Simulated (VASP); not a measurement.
# BaFeO3 (Pm-3m) in VASP: further runs

The runs below take BaFeO3 through single point, relaxation of cell and atoms, with LDA.

Everything below comes from runs of VASP 6.6.1. Logs are shortened: lines on timing, memory, paths and dates and some standing lists are left out, and cuts for length are marked.

## (1) The cell of the first run

The structure is cubic, space group Pm-3m (No. 221). The conventional cell has a = 3.839 Å, b = 3.839 Å, c = 3.839 Å, α = 90.00°, β = 90.00°, γ = 90.00°. Within 3.6 Å of Ba (site symmetry m-3m) lie 12 O at 2.71 Å and 8 Fe at 3.32 Å. Within 2.5 Å of Fe (site symmetry m-3m) lie 6 O at 1.92 Å. Within 2.5 Å of O (site symmetry 4/mmm) lie 2 Fe at 1.92 Å.

## (2) Single point, LDA, collinear spin, ferromagnetic start

Contents of INCAR:

```
SYSTEM = BaFeO3
PREC = Accurate ; ENCUT = 520
EDIFF = 1E-6 ; ISMEAR = 0
SIGMA = 0.1 ; LREAL = .False.
LASPH = .True. ; NELM = 150
ALGO = Normal ; ISIF = 2
LWAVE = .False. ; LCHARG = .False.
ISPIN = 2 ; MAGMOM = 0 4 0 0 0
LORBIT = 11 ; LMAXMIX = 4
GGA = CA ; NBANDS = 30
```

Contents of KPOINTS:

```
Automatic mesh
0
Gamma
  8 8 8
  0 0 0
```

Contents of POSCAR:

```
BaFeO3
1.0
    3.8385850171      0.0000000000      0.0000000000
    0.0000000000      3.8385850171      0.0000000000
    0.0000000000      0.0000000000      3.8385850171
Ba Fe O
1 1 3
Direct
    0.0000000000      0.0000000000      0.0000000000
    0.5000000000      0.5000000000      0.5000000000
    0.0000000000      0.5000000000      0.5000000000
    0.5000000000      0.0000000000      0.5000000000
    0.5000000000      0.5000000000      0.0000000000
```

Potentials or basis: VASP PAW LDA potentials, release 64 (Ba_sv, Fe, O).

Started as:

```bash
$ cat potpaw_LDA.64/Ba_sv/POTCAR potpaw_LDA.64/Fe/POTCAR potpaw_LDA.64/O/POTCAR > POTCAR
$ mpirun -np 1 vasp_std > vasp.out
```

OUTCAR:

```text
SYSTEM = BaFeO3
   PREC = Accurate
   ENCUT = 520
   EDIFF = 1E-6
   ISMEAR = 0
   LREAL = .False.
   LASPH = .True.
   NELM = 150
   ISIF = 2
   ISPIN = 2
   LORBIT = 11
   GGA = CA

 ion  position               nearest neighbor table
   1  0.000  0.000  0.000-   3 2.71   4 2.71   5 2.71   3 2.71   4 2.71   3 2.71   5 2.71   3 2.71
                             4 2.71   5 2.71   4 2.71   5 2.71   2 3.32   2 3.32   2 3.32   2 3.32
   2  0.500  0.500  0.500-   3 1.92   4 1.92   5 1.92   5 1.92   4 1.92   3 1.92   1 3.32   1 3.32
                             1 3.32   1 3.32   1 3.32   1 3.32   1 3.32   1 3.32
   3  0.000  0.500  0.500-   2 1.92   2 1.92   1 2.71   1 2.71   1 2.71   1 2.71
   4  0.500  0.000  0.500-   2 1.92   2 1.92   1 2.71   1 2.71   1 2.71   1 2.71
   5  0.500  0.500  0.000-   2 1.92   2 1.92   1 2.71   1 2.71   1 2.71   1 2.71

  LATTYP: Found a simple cubic cell.
 ALAT       =     3.8385850171

  Lattice vectors:

 A1 = (   3.8385850171,   0.0000000000,   0.0000000000)
 A2 = (   0.0000000000,   3.8385850171,   0.0000000000)
 A3 = (   0.0000000000,   0.0000000000,   3.8385850171)

Analysis of symmetry for initial positions (statically):
=====================================================================
 Subroutine PRICEL returns:
 Original cell was already a primitive cell.

 Routine SETGRP: Setting up the symmetry group for a
 simple cubic supercell.

 Subroutine GETGRP returns: Found 48 space group operations
 (whereof 48 operations were pure point group operations)
 out of a pool of 48 trial point group operations.

The static configuration has the point symmetry O_h .

Analysis of symmetry for dynamics (positions and initial velocities):
=====================================================================
 Subroutine PRICEL returns:
 Original cell was already a primitive cell.

 Routine SETGRP: Setting up the symmetry group for a
 simple cubic supercell.

 Subroutine GETGRP returns: Found 48 space group operations
 (whereof 48 operations were pure point group operations)
 out of a pool of 48 trial point group operations.

The dynamic configuration has the point symmetry O_h .

Analysis of structural, dynamic, and magnetic symmetry:
=====================================================================
 Subroutine PRICEL returns:
 Original cell was already a primitive cell.

 Routine SETGRP: Setting up the symmetry group for a
 simple cubic supercell.

 Subroutine GETGRP returns: Found 48 space group operations
 (whereof 48 operations were pure point group operations)
 out of a pool of 48 trial point group operations.

The overall configuration has the point symmetry O_h .

 Subroutine INISYM returns: Found 48 space group operations
 (whereof 48 operations are pure point group operations),
 and found     1 'primitive' translations

----------------------------------------------------------------------------------------

                                     Primitive cell

  volume of cell :      56.5605

  direct lattice vectors                    reciprocal lattice vectors
     3.838585017  0.000000000  0.000000000     0.260512662  0.000000000  0.000000000
     0.000000000  3.838585017  0.000000000     0.000000000  0.260512662  0.000000000
     0.000000000  0.000000000  3.838585017     0.000000000  0.000000000  0.260512662

  length of vectors
     3.838585017  3.838585017  3.838585017     0.260512662  0.260512662  0.260512662

  position of ions in fractional coordinates (direct lattice)
     0.000000000  0.000000000  0.000000000
     0.500000000  0.500000000  0.500000000
     0.000000000  0.500000000  0.500000000
     0.500000000  0.000000000  0.500000000
     0.500000000  0.500000000  0.000000000

  ion indices of the primitive-cell ions
   primitive index   ion index
                 1           1
                 2           2
                 3           3
                 4           4
                 5           5

----------------------------------------------------------------------------------------

 KPOINTS: Automatic mesh

Automatic generation of k-mesh.
 Grid dimensions read from file:
 generate k-points for:    8    8    8

 Generating k-lattice:

  Cartesian coordinates                     Fractional coordinates (reciprocal lattice)
     0.032564083  0.000000000  0.000000000     0.125000000  0.000000000  0.000000000
     0.000000000  0.032564083  0.000000000     0.000000000  0.125000000  0.000000000
     0.000000000  0.000000000  0.032564083     0.000000000  0.000000000  0.125000000

  Length of vectors
     0.032564083  0.032564083  0.032564083

  Shift w.r.t. Gamma in fractional coordinates (k-lattice)
     0.000000000  0.000000000  0.000000000

 Subroutine IBZKPT returns following result:
 ===========================================

 Found     35 irreducible k-points:

 Following reciprocal coordinates:
            Coordinates               Weight
  0.000000  0.000000  0.000000      1.000000
  0.125000  0.000000  0.000000      6.000000
  0.250000  0.000000  0.000000      6.000000
  0.375000  0.000000  0.000000      6.000000
  0.500000  0.000000  0.000000      3.000000
  0.125000  0.125000  0.000000     12.000000
[... 16 lines left out ...]
  0.375000  0.375000  0.125000     24.000000
  0.500000  0.375000  0.125000     24.000000
 [... further k-points ...]
   k-points           NKPTS =     35   k-points in BZ     NKDIM =     35   number of bands    NBANDS=     30
   number of dos      NEDOS =    301   number of ions     NIONS =      5
   total plane-waves  NPLWV =  27000
   dimension x,y,z NGX =    30 NGY =   30 NGZ =   30
   dimension x,y,z NGXF=    60 NGYF=   60 NGZF=   60
   ions per type =               1   1   3
   NGX,Y,Z   is equivalent  to a cutoff of  12.99, 12.99, 12.99 a.u.
   NGXF,Y,Z  is equivalent  to a cutoff of  25.99, 25.99, 25.99 a.u.
 SYSTEM =  BaFeO3
   PREC   = accura    normal or accurate (medium, high low for compatibility)
   ISTART =      0    job   : 0-new  1-cont  2-samecut
   ICHARG =      2    charge: 1-file 2-atom 10-const
   ISPIN  =      2    spin polarized calculation?
   LNONCOLLINEAR =      F non collinear calculations
   LSORBIT =      F    spin-orbit coupling
   LASPH  =      T    aspherical Exc in radial PAW
   ENCUT  =  520.0 eV  38.22 Ry    6.18 a.u.   7.14  7.14  7.14*2*pi/ulx,y,z
   NELM   =    150;   NELMIN=  2; NELMDL= -5     # of ELM steps
   EDIFF  = 0.1E-05   stopping-criterion for ELM
   LREAL  =      F    real-space projection
   EDIFFG = 0.1E-04   stopping-criterion for IOM
   NSW    =      0    number of steps for IOM
   IBRION =     -1    ionic relax: 0-MD 1-quasi-New 2-CG
   NFREE  =      0    steps in history (QN), initial steepest desc. (CG)
   ISIF   =      2    stress and relaxation
   ISYM   =      2    0-nonsym 1-usesym 2-fastsym
   POTIM  = 0.5000    time-step for ionic-motion
   TEBEG  =    0.0;   TEEND  =   0.0 temperature during run
   PSTRESS=    0.0 pullay stress
   NELECT =      36.0000    total number of electrons
   NUPDOWN=      -1.0000    fix difference up-down
   EMIN   =  10.00;   EMAX   =-10.00  energy-range for DOS
   EFERMI =   0.00;   METHOD = LEGACY
   ISMEAR =     0;   SIGMA  =   0.10  broadening in eV -4-tet -1-fermi 0-gaus
   EFERMI_NEDOS =   21; number of points for ismear=-14 and -15
   IALGO  =     38    algorithm
   IMIX   =      4    mixing-type and parameters
     AMIX     =   0.40;   BMIX     =  1.00
     AMIX_MAG =   1.60;   BMIX_MAG =  1.00
  volume/ion in A,a.u.               =      11.31        76.34
  Fermi-wavevector in a.u.,A,eV,Ry     =   1.408222  2.661154 26.981572  1.983090
  Thomas-Fermi vector in A             =   2.530402
   LORBIT       =     11    0 simple, 1 ext, 2 COOP (PROOUT), +10 PAW based schemes
   GGA     = CA    functional components
   LHFCALC =     F    Hartree Fock is set to
   AEXX    =    0.0000 exact exchange contribution
   IVDW    =     0    specifies the selected vdW correction
   LEPSILON=     F    determine dielectric tensor
   LRPA    =     F    only Hartree local field effects (RPA)
 spin polarized calculation
 Gauss-broadening in eV      SIGMA  =   0.10
  energy-cutoff  :      520.00
  volume of cell :       56.56
 maximum number of plane-waves:      1568
 NGX is ok and might be reduce to    30
   NGX = 15   NGY = 15   NGZ = 15

 number of electron      36.0000020 magnetization       3.1973782

 Free energy of the ion-electron system (eV)
  ---------------------------------------------------
  ext. energy  EPLUGINS =         0.00000000
  ---------------------------------------------------
  free energy    TOTEN  =       -38.55066083 eV

  energy without entropy =      -38.54194701  energy(sigma->0) =      -38.54630392

 E-fermi :   3.7565     XC(G=0): -12.2803

 val. band max:        3.7492674927   @ k =   0.5000   0.2500   0.1250
 cond. band min:       3.7840345368   @ k =   0.3750   0.2500   0.1250
 fundamental gap:      0.0347670440
 Fermi energy:         3.7564768766

 spin component 1

 k-point     1 :       0.0000    0.0000    0.0000
  band No.  band energies     occupation
      1     -21.1889      1.00000
      2     -14.2952      1.00000
      3     -13.2285      1.00000
      4     -13.2285      1.00000
      5      -6.4761      1.00000
      6      -6.4761      1.00000
[... 22 lines left out ...]
     29      20.9215      0.00000
     30      20.9215      0.00000

 k-point     2 :       0.1250    0.0000    0.0000
  band No.  band energies     occupation
      1     -21.1555      1.00000
      2     -14.3273      1.00000
      3     -13.2701      1.00000
      4     -13.2203      1.00000
      5      -6.4294      1.00000
      6      -6.4294      1.00000
[... 22 lines left out ...]
     29      20.8259      0.00000
     30      20.9426      0.00000

 k-point     3 :       0.2500    0.0000    0.0000
  band No.  band energies     occupation
      1     -21.0720      1.00000
      2     -14.4529      1.00000
      3     -13.3090      1.00000
      4     -13.2008      1.00000
      5      -6.3106      1.00000
      6      -6.3106      1.00000
[... 682 lines left out ...]
     29      17.8588      0.00000
     30      18.1497      0.00000

 k-point    24 :       0.5000    0.3750    0.1250
  band No.  band energies     occupation
      1     -20.7857      1.00000
      2     -14.0311      1.00000
      3     -13.5794      1.00000
      4     -13.4274      1.00000
      5      -6.5882      1.00000
      6      -6.4675      1.00000
[... 22 lines left out ...]
     29      17.7262      0.00000
     30      17.7796      0.00000

 [... further k-points ...]

 spin component 2

 k-point     1 :       0.0000    0.0000    0.0000
  band No.  band energies     occupation
      1     -21.1548      1.00000
      2     -14.0110      1.00000
      3     -12.8900      1.00000
      4     -12.8900      1.00000
      5      -6.4211      1.00000
      6      -6.4211      1.00000
[... 22 lines left out ...]
     29      21.2265      0.00000
     30      21.2265      0.00000

 k-point     2 :       0.1250    0.0000    0.0000
  band No.  band energies     occupation
      1     -21.1225      1.00000
      2     -14.0437      1.00000
      3     -12.9377      1.00000
      4     -12.8814      1.00000
      5      -6.3746      1.00000
      6      -6.3746      1.00000
[... 22 lines left out ...]
     29      21.1545      0.00000
     30      21.2488      0.00000

 k-point     3 :       0.2500    0.0000    0.0000
  band No.  band energies     occupation
      1     -21.0419      1.00000
      2     -14.1692      1.00000
      3     -12.9911      1.00000
      4     -12.8611      1.00000
      5      -6.2562      1.00000
      6      -6.2562      1.00000
[... 682 lines left out ...]
     29      18.1745      0.00000
     30      18.4728      0.00000

 k-point    24 :       0.5000    0.3750    0.1250
  band No.  band energies     occupation
      1     -20.7641      1.00000
      2     -13.7349      1.00000
      3     -13.2884      1.00000
      4     -13.1140      1.00000
      5      -6.5168      1.00000
      6      -6.3942      1.00000
[... 22 lines left out ...]
     29      17.8723      0.00000
     30      18.0744      0.00000

 [... further k-points ...]
[... 5 lines left out ...]
  --------------------------------------------------------------------------------------
  -------------------------------------------------------------------------------------
  Total        0.8767899      0.8767899      0.8767899     -0.0000000     -0.0000000      0.0000000
  in kB       24.8366282     24.8366282     24.8366282     -0.0000000     -0.0000000      0.0000000
  external PRESSURE =      24.8366282 kB  Pullay stress =       0.0000000 kB

 VOLUME and BASIS-vectors are now :
 -----------------------------------------------------------------------------
  energy-cutoff  :      520.00
  volume of cell :       56.56
      direct lattice vectors                 reciprocal lattice vectors
     3.838585017  0.000000000  0.000000000     0.260512662  0.000000000  0.000000000
     0.000000000  3.838585017  0.000000000     0.000000000  0.260512662  0.000000000
     0.000000000  0.000000000  3.838585017     0.000000000  0.000000000  0.260512662

 POSITION                                       TOTAL-FORCE (eV/Angst)
 -----------------------------------------------------------------------------------
      0.00000      0.00000      0.00000         0.000000      0.000000      0.000000
      1.91929      1.91929      1.91929         0.000000      0.000000      0.000000
      0.00000      1.91929      1.91929         0.000000      0.000000      0.000000
      1.91929      0.00000      1.91929         0.000000      0.000000      0.000000
      1.91929      1.91929      0.00000         0.000000      0.000000      0.000000
 -----------------------------------------------------------------------------------
    total drift:                                0.000000      0.000000     -0.000000

  FREE ENERGIE OF THE ION-ELECTRON SYSTEM (eV)
  ---------------------------------------------------
  free  energy   TOTEN  =       -38.5506608286 eV

  energy  without entropy=      -38.5419470148  energy(sigma->0) =      -38.54630392

 total charge

# of ion       s       p       d       tot
------------------------------------------
    1        2.014   5.653   0.420   8.086
    2        0.425   0.688   6.104   7.217
    3        1.558   3.413   0.000   4.971
    4        1.558   3.413   0.000   4.971
    5        1.558   3.413   0.000   4.971
--------------------------------------------------
tot          7.111  16.581   6.524  30.216

 magnetization (x)

# of ion       s       p       d       tot
------------------------------------------
    1        0.002   0.018   0.012   0.032
    2        0.010   0.009   2.470   2.489
    3        0.009   0.157   0.000   0.166
    4        0.009   0.157   0.000   0.166
    5        0.009   0.157   0.000   0.166
--------------------------------------------------
tot          0.038   0.497   2.482   3.018
```

Run time: 77 s. Hardware: 1 thread of Intel Xeon Platinum 8559C (Emerald Rapids), shared host; peak memory 0.22 GiB.

What came out:

```
Free energy                                           : -38.5507 eV
Pressure                                              : 2.5 GPa
Net moment                                            : 3.20 μB per cell
Site moments                                          : Ba +0.03; Fe +2.49; O +0.17 μB
Valence electrons inside the program's atomic spheres : Ba 8.09; Fe 7.22; O 4.97
```

Levels at points of the mesh, in eV from the Fermi level:
Spin up:
| k point | band 18 | band 19 | band 20 | band 21 | band 22 | band 23 |
| --- | --- | --- | --- | --- | --- | --- |
| (0.00, 0.00, 0.00) | -1.79 | -0.87 | -0.87 | -0.87 | 4.61 | 4.61 |
| (0.50, 0.00, 0.00) | -1.78 | -0.56 | -0.56 | 0.76 | 6.92 | 7.75 |
| (0.50, 0.50, 0.00) | -0.99 | -0.95 | -0.67 | 2.88 | 8.06 | 8.21 |
| (0.50, 0.50, 0.50) | -0.19 | -0.19 | 2.89 | 2.89 | 6.70 | 6.70 |
Spin down:
```csv
k point,band 13,band 14,band 15,band 16,band 17,band 18,band 19,band 20
"(0.00, 0.00, 0.00)",-1.72,-0.81,-0.81,-0.81,-0.55,-0.55,-0.55,0.41
"(0.50, 0.00, 0.00)",-2.71,-2.61,-1.53,-1.53,-0.74,0.43,1.00,1.00
"(0.50, 0.50, 0.00)",-3.48,-1.23,-1.23,-0.57,0.86,0.86,1.00,1.27
"(0.50, 0.50, 0.50)",-2.98,-0.46,-0.46,-0.46,1.49,1.49,1.49,4.35
```

Caveat: spin-orbit coupling is left out, which moves the levels of the heavy elements; a cell with one magnetic atom can't hold antiferromagnetic order, which such compounds often take; semilocal functionals often make such compounds metallic where correlation or magnetic order opens a gap, which also shifts bond lengths. With open d or f shells a metallic result of LDA can be an artefact of self-interaction; +U or a hybrid may open a gap.

(Part 1 of 2 ends here.)
